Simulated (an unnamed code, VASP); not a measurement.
## Cu2SO4 (Cu2SO4 monolayer (from Fddd)) in two plane-wave programs

One calculation is typed for both programs; each brings its own data sets. How far apart do they land? Of the first pair: The structure shown is the start of the unnamed-code relaxation below; VASP solves that cell, so the two are compared at the walk's first step.

Main program and level: unnamed code; plane waves, with VASP 6.6.1 beside it; LDA.

## 1. Starting point

The cell holds 7 atoms: 2 Cu, 1 S and 4 O. Its edges and angles: a = 5.903 Å, b = 4.606 Å, c = 27.349 Å, α = 90.0°, β = 90.0°, γ = 113.0°. Vacuum lies along c. The height across the vacuum is the one that the program set for its solve, not the one typed.

## 2. The unnamed code: relaxation, LDA

The unnamed code runs on its default PAW (the set named soft_2) files.

The two programs are compared at the cell with which this relaxation starts, whose forces are those of its first step.

Contents of input.yaml:

```yaml
crystal:
  lattice:
    - [5.903236, 0.0, 0.0]
    - [-1.79691, 4.241023, 0.0]
    - [0.0, 0.0, 25.774454]
  atoms:
    - { symbol: Cu, position: [0.0, 0.0, 0.5301221] }
    - { symbol: Cu, position: [0.0, 0.5, 0.4698779] }
    - { symbol: S, position: [0.5, 0.5, 0.5] }
    - { symbol: O, position: [0.343449, 0.236927, 0.5344227] }
    - { symbol: O, position: [0.656551, 0.393478, 0.4655773] }
    - { symbol: O, position: [0.656551, 0.763073, 0.5344227] }
    - { symbol: O, position: [0.343449, 0.606522, 0.4655773] }
  periodic: [true, true, false]
basis:
  ecutwfc: 420
  xc_grid: 2
hamiltonian:
  xc: lda
kpoints:
  mp_grid: { grid: [8, 8, 1] }
scf:
  occupations: { method: fermi_dirac, width: 0.02 }
  max_iter: 100
relax:
  f_tol: 0.005
  max_steps: 60
  cell: {}
output:
  forces: true
checkpoint:
  write: "../cell.run"
  compress: false
  write_wavefunctions: false
  write_every: 100000
```

On the command line:

```sh
$ dft run input.yaml --threads 4 --pin off --max-ram 10362MiB --backend cpu --events-out ev --progress --plain --runs-dir out
```

Numbers of over 12 decimals in the logs are rounded to 6 here.

Output:

```text
Warning: crystal.periodic: the lattice vector that does not repeat stood 0.000° off the slab's normal, 25.774 Å along it as the deck builds it. The run solves the slab on a vector along the normal, 27.349 Å long, with every atom where it was (on the deck's vector they left 24.00 Å outside them, and the widest stretch free of ions among them is 0.78 Å). A fractional position that the run reports is one of the run's ce [...]
crystal.periodic: the lattice vector that does not repeat stood 0.000° off the slab's normal, 25.774 Å along it as the deck builds it. The run solves the slab on a vector along the normal, 27.349 Å long, with every atom where it was (on the deck's vector they left 24.00 Å outside them, and the widest stretch free of ions among them is 0.78 Å). A fractional position that the run reports is one of the run's cell, which [...]
Engine: dft, aarch64-unknown-linux-gnu
Pseudopotentials: kind: paw
Pseudopotential: Cu, paw, valence charge 19, recommended cutoff 420 eV (normal), Cu.paw
Pseudopotential: S, paw, valence charge 6, recommended cutoff 420 eV (normal), S.paw
Pseudopotential: O, paw, valence charge 6, recommended cutoff 420 eV (normal), O.paw
Functional definition: SPW92
  exchange = slater_x
  correlation = pw_c
Crystal: 7 atoms, lattice volume = 684.701 Å³
Basis set: ecut = 420 eV, 13403 PW (Γ), exchange–correlation on 80×64×384 points (8 copies of the dense FFT grid, shifted against one another)
Bands: 41, of which v1, the nominal top of the filled ones, is band 34 counted from 1 (33 counted from 0)
Symmetry: 4 space group operations
Space group: C222 (ITA 21), of the structure as read, at distance tolerance 8.8e-5 Å
k-points: 21 of 64
Non-local potential: Cu, projectors of the file, l = 0: 3, l = 1: 2, l = 2: 3, l = 3: 1
Non-local potential: S, projectors of the file, l = 0: 2, l = 1: 2, l = 2: 2
Non-local potential: O, projectors of the file, l = 0: 2, l = 1: 2, l = 2: 1
PAW form: soft (Blöchl's): semilocal exchange-correlation on the pseudo side does not see the compensation charge
PAW frozen core: Cu, regenerated for the run's functional, and the local potential with it (the file was generated under x = pbe(κ = 0.804, μ = 0.219515), c = pbe(β = 0.066725))
PAW frozen core: S, regenerated for the run's functional, and the local potential with it (the file was generated under x = pbe(κ = 0.804, μ = 0.219515), c = pbe(β = 0.066725))
[...]
Crystal: 7 atoms, lattice volume = 612.406 Å³
Basis set: ecut = 420 eV, 11993 PW (Γ), exchange–correlation on 80×60×384 points (8 copies of the dense FFT grid, shifted against one another)
iter 1 solved again at ethr=1.29e-5 eV; its pass at ethr=3.10e-3 eV (dr2=8.75e-3 eV) is discarded
SCF iter   1: F=—  HF=-16197.498888 eV  |F-HF|=—  |Δ(HF+E_count)|=         —  Δρ=1.58e-3  dr2=9.06e-3  ethr=1.29e-5  ⟨swp⟩=3.9  Hψ=5033  notcnv=0  defer=1
preconditioner: auto → Resta (q_TF=auto, 1.891 Å⁻¹)  ε∞=1.8  [insulator: Δε(μ)=2.260 eV  Ē_g=12.087 eV  σ=0.020 eV  W_gap=1.00  n_scr=78 (ndim 8)  ℏωp=10.8 eV  f_vac=0.828  D(μ)=0.00/eV (n_scr^D=0)  ε∞_Penn≈1.8  vacuum switching on, ρ_ref=1.1e-2 e/Å³]
SCF iter   2: F=—  HF=-16197.497931 eV  |F-HF|=—  |Δ(HF+E_count)|=   9.57e-4  Δρ=1.31e-3  dr2=5.28e-3  ethr=1.29e-5  ⟨swp⟩=2.4  Hψ=1512  notcnv=0
SCF iter   3: F=—  HF=-16197.496775 eV  |F-HF|=—  |Δ(HF+E_count)|=   1.16e-3  Δρ=5.91e-4  dr2=9.50e-4  ethr=7.76e-6  ⟨swp⟩=2.9  Hψ=1902  notcnv=0
SCF iter   4: F=—  HF=-16197.496589 eV  |F-HF|=—  |Δ(HF+E_count)|=   1.85e-4  Δρ=2.01e-4  dr2=8.58e-5  ethr=1.40e-6  ⟨swp⟩=2.3  Hψ=1214  notcnv=0
SCF iter   5: F=—  HF=-16197.496791 eV  |F-HF|=—  |Δ(HF+E_count)|=   2.01e-4  Δρ=6.37e-5  dr2=1.03e-5  ethr=1.26e-7  ⟨swp⟩=2.9  Hψ=1776  notcnv=0
SCF iter   6: F=—  HF=-16197.496792 eV  |F-HF|=—  |Δ(HF+E_count)|=   1.66e-6  Δρ=1.08e-5  dr2=4.34e-7  ethr=1.51e-8  ⟨swp⟩=2.7  Hψ=1518  notcnv=0
SCF iter   7: F=-16197.496792 eV  HF=-16197.496792 eV  |F-HF|=9.22e-9  |Δ(HF+E_count)|=   4.59e-8  Δρ=2.77e-6  dr2=2.72e-8  ethr=1.30e-10  ⟨swp⟩=6.0  Hψ=3985  notcnv=0
SCF 11 converged in 7 iterations: F = -16197.496792 eV  dr2 = 2.72e-8
relax step  11: F+E_penalty+E_count = -16197.49679232 eV  Δ(F+E_penalty+E_count) = -9.507e-3 eV  max|allowed force component| = 1.423e-2 eV/Å  Δτ_max = 0.0135 Å  P = +0.098 N/m  Ω = 612.406 Å³  energy of the carried Pulay correction = +7.600e-3 eV  fix = [c, alpha, beta]  reactions: c +0.000 N/m  (7 SCF iters, dr2 threshold 8.84e-8 eV, accepted)
[...]
relax step  12: F+E_penalty+E_count = -16197.49604527 eV  Δ(F+E_penalty+E_count) = +7.471e-4 eV  max|allowed force component| = 2.266e-3 eV/Å  Δτ_max = 0.0019 Å  P = +0.005 N/m  Ω = 613.781 Å³  energy of the carried Pulay correction = +6.655e-3 eV  fix = [c, alpha, beta]  reactions: c -0.000 N/m  (6 SCF iters, dr2 threshold 1.73e-8 eV, accepted)
[...]
relax step  13: F+E_penalty+E_count = -16197.49003869 eV  Δ(F+E_penalty+E_count) = +6.007e-3 eV  max|allowed force component| = 2.292e-3 eV/Å  Δτ_max = 0.0000 Å  P = -0.026 N/m  Ω = 613.781 Å³  fix = [c, alpha, beta]  reactions: c -0.000 N/m  stress off target by 4.30e-2 N/m on what of the cell is left free  SCF on the basis re-selected at this cell (its energy is not comparable with the rows above)  (8 SCF iters)
basis re-selected at this cell: Δ(F+E_penalty+E_count) = +6.007e-3 eV, ΔP = -0.031 N/m vs the last step (what re-selecting the basis moved, of the pressure what is left beyond the Pulay correction that the steps carried, after the strain that the cell walked since its last selection, with what the two solves' SCF thresholds leave and, on support functions, any second-order correction that the steps lacked; it is no m [...]
SCF converged after 8 iterations
Free energy (F): -16197.490039 eV
Harris-Foulkes:  -16197.490039 eV  (|F-HF|=5.46e-12)
Internal energy: -16197.490039 eV  (E = F + TS)
E sigma→0 (E₀):  -16197.490039 eV
Fermi energy:    -4.541538 eV
--- Per-component energies (eV) ---
  E_band       = -2006.464648
  E_kinetic    = 1421.141403
  E_local      = -122450.907610  (includes V_loc(G=0)·N_el)
  E_nonlocal   = 1032.149421
  E_hartree    = 59879.014261
  E_xc         = -559.530737
  E_vxc        = -685.706704  (∫ρ·V_xc dr)
  E_paw        = -4358.381528  (= ΣΔE_a)
  E_vpaw       = -1081.180359  (= ΣTr[D̂ρ^β])
  E_aug_tail   = 0.010382  (compensation charges beyond the density's cutoff)
  E_ewald      = 48837.574166
  E_core_change = 1.440204  (= ΣΔE_core)
  E_smearing   = -0.000000  (= −TS)
  E_closure    = 0.000000  (closes the sum)
  Σ components = -16197.490039   (vs F -16197.490039, Δ=0.00e0)
--- Forces (eV/Å), atoms counted from 1 ---
  atom   1  Cu     0.00000000    -0.00000000     0.00108974
  atom   2  Cu    -0.00000000    -0.00000000    -0.00108974
  atom   3  S      0.00000000     0.00000000     0.00000000
  atom   4  O     -0.00190426     0.00132799    -0.00180860
  atom   5  O      0.00037056     0.00229182     0.00180860
  atom   6  O      0.00190426    -0.00132799    -0.00180860
  atom   7  O     -0.00037056    -0.00229182     0.00180860
  max |Σ_I F_I| component: 6.94e-18 eV/Å
--- 2D stress c σ (N/m, compression-positive) ---
       -0.013757       0.012376      -0.000000
        0.012376      -0.037723       0.000000
       -0.000000       0.000000      -0.000000
  P = ½ c Tr σ = -0.0257 N/m
--- Relaxed structure (11 steps of the walk, 10 accepted, 2 SCFs on fresh bases) ---
  F+E_penalty+E_count = -16197.49003869 eV   max|allowed force component| = 2.292e-3 eV/Å   (the final SCF, on the basis selected at the relaxed cell)
  cell:  # Å, volume = 613.7808 Å³
    - [5.670482, 0.082766, 0]
    - [-1.666600, 3.933470, 0]
    - [0, 0, 27.348905]
  atoms:
    - { symbol: Cu, position: [0, 0, 0.497164] }
    - { symbol: Cu, position: [0, 0.5, 0.445267] }
    - { symbol: S, position: [0.5, 0.500000, 0.471215] }
    - { symbol: O, position: [0.339438, 0.222549, 0.503463] }
    - { symbol: O, position: [0.660562, 0.383111, 0.438968] }
    - { symbol: O, position: [0.660562, 0.777451, 0.503463] }
    - { symbol: O, position: [0.339438, 0.616889, 0.438968] }
```

Wall time 2.3 min (4 threads of Arm Neoverse V2, shared host); peak memory 1.1 GiB.

## 3. VASP: single point, LDA, start cell, pair 1

The same cell, functional (in two slightly different forms), mesh and smearing now go to VASP, with its own data sets.

Lines of VASP's logs that name or quote its potential files are left out.

Contents of INCAR:

```
SYSTEM = Cu2SO4
PREC = Accurate
ENCUT = 520
EDIFF = 1E-06
NELM = 120
ISMEAR = -1
SIGMA = 0.02
LREAL = .FALSE.
ALGO = Normal
GGA = CA
NBANDS = 33
LASPH = .TRUE.
LORBIT = 11
LWAVE = .FALSE.
LCHARG = .FALSE.
ISIF = 2
LDIPOL = .TRUE.
IDIPOL = 3
DIPOL = 0.5 0.5 0.471
LVHAR = .TRUE.
GGA_COMPAT = .FALSE.
EFERMI = MIDGAP
NELMDL = -8
KPAR = 2
```

Contents of POSCAR:

```
Cu2SO4
1.0
    5.9032360000      0.0000000000      0.0000000000
   -1.7969100000      4.2410230000      0.0000000000
    0.0000000000      0.0000000000     27.3489050000
Cu S O
2 1 4
Direct
    0.0000000000      0.0000000000      0.4996034759
    0.0000000359      0.5000001179      0.4428274551
    0.5000000359      0.5000001179      0.4712154655
    0.3434490094      0.2369270339      0.5036564718
    0.6565509913      0.3934779415      0.4387744592
    0.6565509906      0.7630729661      0.5036564718
    0.3434490087      0.6065220585      0.4387744592
```

Contents of KPOINTS:

```
Automatic mesh
0
Gamma
8 8 1
0 0 0
```

PAW data sets: Cu, S and O (LDA family, release 64).

On the command line:

```sh
$ mpirun -np 2 vasp_std
```

Output:

```text
[banner, memory and clock lines left out]
running    2 mpi-ranks, on    1 nodes
 distrk:  each k-point on    1 cores,    2 groups
 distr:  one band on    1 cores,    1 groups

 POSCAR found type information on POSCAR CuS O
 POSCAR found :  3 types and       7 ions
 LDA part: xc-table for (Slater(with rela. corr.)+CA(PZ))
 , standard interpolation
 POSCAR, INCAR and KPOINTS ok, starting setup
 FFT: planning ... GRIDC
 FFT: planning ... GRID_SOFT
 FFT: planning ... GRID
 WAVECAR not read
 entering main loop
       N       E                     dE             d eps       ncg     rms          rms(c)
DAV:   1     0.558210843951E+03    0.55821E+03   -0.17419E+04  1418   0.117E+03
DAV:   2     0.112673403131E+03   -0.44554E+03   -0.40546E+03  1716   0.295E+02
DAV:   3    -0.359749514996E+02   -0.14865E+03   -0.14509E+03  2262   0.170E+02
DAV:   4    -0.486184999667E+02   -0.12644E+02   -0.12613E+02  1952   0.668E+01
DAV:   5    -0.488619950384E+02   -0.24350E+00   -0.24245E+00  2140   0.103E+01
DAV:   6    -0.488731212034E+02   -0.11126E-01   -0.11112E-01  2156   0.196E+00
DAV:   7    -0.488735340763E+02   -0.41287E-03   -0.41265E-03  2323   0.354E-01
DAV:   8    -0.488735446355E+02   -0.10559E-04   -0.10551E-04  2156   0.589E-02    0.429E+01
DAV:   9    -0.434409891724E+02    0.54326E+01   -0.46763E+01  2051   0.839E+01    0.176E+01
DAV:  10    -0.433574140113E+02    0.83575E-01   -0.21281E+01  1844   0.121E+02    0.124E+01
DAV:  11    -0.423075038061E+02    0.10499E+01   -0.72825E+00  1892   0.454E+01    0.453E+00
DAV:  12    -0.423082959558E+02   -0.79215E-03   -0.50980E-01  2387   0.737E+00    0.543E-01
DAV:  13    -0.423074982766E+02    0.79768E-03   -0.15348E-02  2196   0.161E+00    0.275E-01
DAV:  14    -0.423083265773E+02   -0.82830E-03   -0.23009E-03  2250   0.558E-01    0.587E-02
[...]
DAV:  20    -0.423101708357E+02   -0.14297E-03   -0.11760E-05  1548   0.302E-02    0.478E-03
DAV:  21    -0.423102100773E+02   -0.39242E-04   -0.25142E-06  1354   0.207E-02    0.205E-03
DAV:  22    -0.423102491155E+02   -0.39038E-04   -0.27919E-06  1394   0.119E-02    0.160E-03
DAV:  23    -0.423102679444E+02   -0.18829E-04   -0.74086E-07  1135   0.123E-02    0.105E-03
DAV:  24    -0.423102749820E+02   -0.70376E-05   -0.38735E-07  1201   0.527E-03    0.645E-04
DAV:  25    -0.423102792201E+02   -0.42381E-05   -0.27954E-07  1232   0.751E-03    0.420E-04
DAV:  26    -0.423102814195E+02   -0.21994E-05   -0.16745E-07  1208   0.439E-03    0.318E-04
DAV:  27    -0.423102823537E+02   -0.93421E-06   -0.10650E-07  1232   0.232E-03
   1 F= -.42310282E+02 E0= -.42310282E+02  d E =0.000000E+00
```

From OUTCAR (step 3):

```text
ion  position               nearest neighbor table
   1  0.000  0.000  0.500-   4 1.89   6 1.89   2 2.78   2 2.78
   2  0.000  0.500  0.443-   7 1.89   5 1.89   1 2.78   1 2.78
   3  0.500  0.500  0.471-   6 1.50   7 1.50   4 1.50   5 1.50
   4  0.343  0.237  0.504-   3 1.50   1 1.89
   5  0.657  0.393  0.439-   3 1.50   2 1.89
   6  0.657  0.763  0.504-   3 1.50   1 1.89
   7  0.343  0.607  0.439-   3 1.50   2 1.89

  LATTYP: Found a base centered orthorhombic cell.
 ALAT       =     4.6059919273
 B/A-ratio  =     2.3601761874
 C/A-ratio  =     5.9376797510

 Subroutine GETGRP returns: Found  4 space group operations
 (whereof  2 operations were pure point group operations)

The static configuration has the point symmetry C_2 .
 The point group associated with its full space group is D_2 .

 Found     21 irreducible k-points:

   k-points           NKPTS =     21   k-points in BZ     NKDIM =     21   number of bands    NBANDS=     33

   dimension x,y,z NGX =    48 NGY =   36 NGZ =  210
   dimension x,y,z NGXF=    96 NGYF=   72 NGZF=  420

   ENCUT  =  520.0 eV  38.22 Ry    6.18 a.u.  10.98  8.56 50.85*2*pi/ulx,y,z

   NELECT =      52.0000    total number of electrons

 k-points in reciprocal lattice and weights: Automatic mesh
   0.00000000  0.00000000  0.00000000       0.016
   0.12500000  0.00000000  0.00000000       0.031
   0.25000000  0.00000000  0.00000000       0.031
   0.37500000  0.00000000  0.00000000       0.031
   0.50000000  0.00000000  0.00000000       0.016
   0.00000000  0.12500000  0.00000000       0.062
   0.12500000  0.12500000  0.00000000       0.062
   0.25000000  0.12500000  0.00000000       0.062
   0.37500000  0.12500000  0.00000000       0.062
[...]
0.12500000  0.50000000  0.00000000       0.062
   0.25000000  0.50000000  0.00000000       0.031

 dipolmoment           0.000000      0.000000      0.000008 electrons x Angstroem

 average (electrostatic) potential at core
       1 -75.4097       2 -75.4097       3-101.4195       4 -81.7296       5 -81.7296
       6 -81.7296       7 -81.7296

 E-fermi :  -3.7966

 k-point     1 :       0.0000    0.0000    0.0000
  band No.  band energies     occupation
    ...
     22      -5.7815      2.00000
     23      -5.7319      2.00000
     24      -5.6996      2.00000
     25      -5.6530      2.00000
     26      -5.0261      2.00000
     27      -2.7875      0.00000
     28      -0.9141      0.00000
     29       0.4408      0.00000
     30       0.4957      0.00000
     31       1.1812      0.00000
    ...

 k-point     2 :       0.1250    0.0000    0.0000
  band No.  band energies     occupation
    ...
     22      -5.7804      2.00000
     23      -5.7544      2.00000
     24      -5.6518      2.00000
     25      -5.6436      2.00000
     26      -5.0010      2.00000
     27      -2.6608      0.00000
     28      -0.9139      0.00000
     29       0.4652      0.00000
     30       0.5428      0.00000
     31       1.2584      0.00000
    ...

 k-point     3 :       0.2500    0.0000    0.0000
  band No.  band energies     occupation
    ...
     22      -5.7789      2.00000
     23      -5.7509      2.00000
     24      -5.6499      2.00000
     25      -5.5825      2.00000
     26      -4.9287      2.00000
     27      -2.3167      0.00000
     28      -0.9119      0.00000
     29       0.5492      0.00000
     30       0.5935      0.00000
     31       1.4896      0.00000
    ...

  Total      -10.0759755     -4.5890513     -2.3518239     -2.8334532      0.0000000      0.0000000
  in kB      -23.5774575    -10.7382320     -5.5031921     -6.6301891      0.0000000      0.0000000
  external PRESSURE =     -13.2729605 kB  Pullay stress =       0.0000000 kB

  energy-cutoff  :      520.00
  volume of cell :      684.70
      direct lattice vectors                 reciprocal lattice vectors
     5.903236000  0.000000000  0.000000000     0.169398615  0.071773736  0.000000000
    -1.796910000  4.241023000  0.000000000     0.000000000  0.235792166  0.000000000
     0.000000000  0.000000000 27.348905000     0.000000000  0.000000000  0.036564535

 POSITION                                       TOTAL-FORCE (eV/Angst)
 -----------------------------------------------------------------------------------
      0.00000      0.00000     13.66361        -0.000000      0.000000     -0.356362
     -0.89845      2.12051     12.11085        -0.000000      0.000000      0.356362
      2.05316      2.12051     12.88723        -0.000000      0.000000     -0.000000
      1.60172      1.00481     13.77445        -0.537109      0.046015     -0.467783
      3.16873      1.66875     12.00000         0.340558      0.417880      0.467783
      2.50460      3.23621     13.77445         0.537109     -0.046015     -0.467783
      0.93760      2.57227     12.00000        -0.340558     -0.417880      0.467783
 -----------------------------------------------------------------------------------
    total drift:                                0.000013     -0.000310      0.001432

  FREE ENERGIE OF THE ION-ELECTRON SYSTEM (eV)
  ---------------------------------------------------
  free  energy   TOTEN  =       -42.3102823537 eV

  energy  without entropy=      -42.3102823537  energy(sigma->0) =      -42.31028235

 vacuum level on the upper side and lower side of the slab         1.145         1.145

 total charge
# of ion       s       p       d       tot
------------------------------------------
    1        0.363   0.237   9.287   9.887
    2        0.363   0.237   9.287   9.887
    3        1.224   2.255   0.000   3.478
    4        1.560   3.545   0.000   5.105
    5        1.560   3.545   0.000   5.105
    6        1.560   3.545   0.000   5.105
    7        1.560   3.545   0.000   5.105
--------------------------------------------------
tot          8.191  16.907  18.573  43.671

[... 3 further parts left out ...]
```

This run has no spin polarisation, so a moment on Cu, if there is one, isn't seen.

(Continued in part 2 of 2.)

[Lines on the potential files, build, host, timing and source positions are cut from VASP's logs without a mark.]

[Logs are printed without paths, hosts, clocks, repeated set-up lines and the standing remarks that a program may print on its own settings, such as how far it seeks lower states.]

[Hosts, paths, dates, database ids (printed as entryN), source tags and the programs' standing remarks are cut or masked in the printed files.]

[VASP runs that did not converge can be left out without a line of their own.]
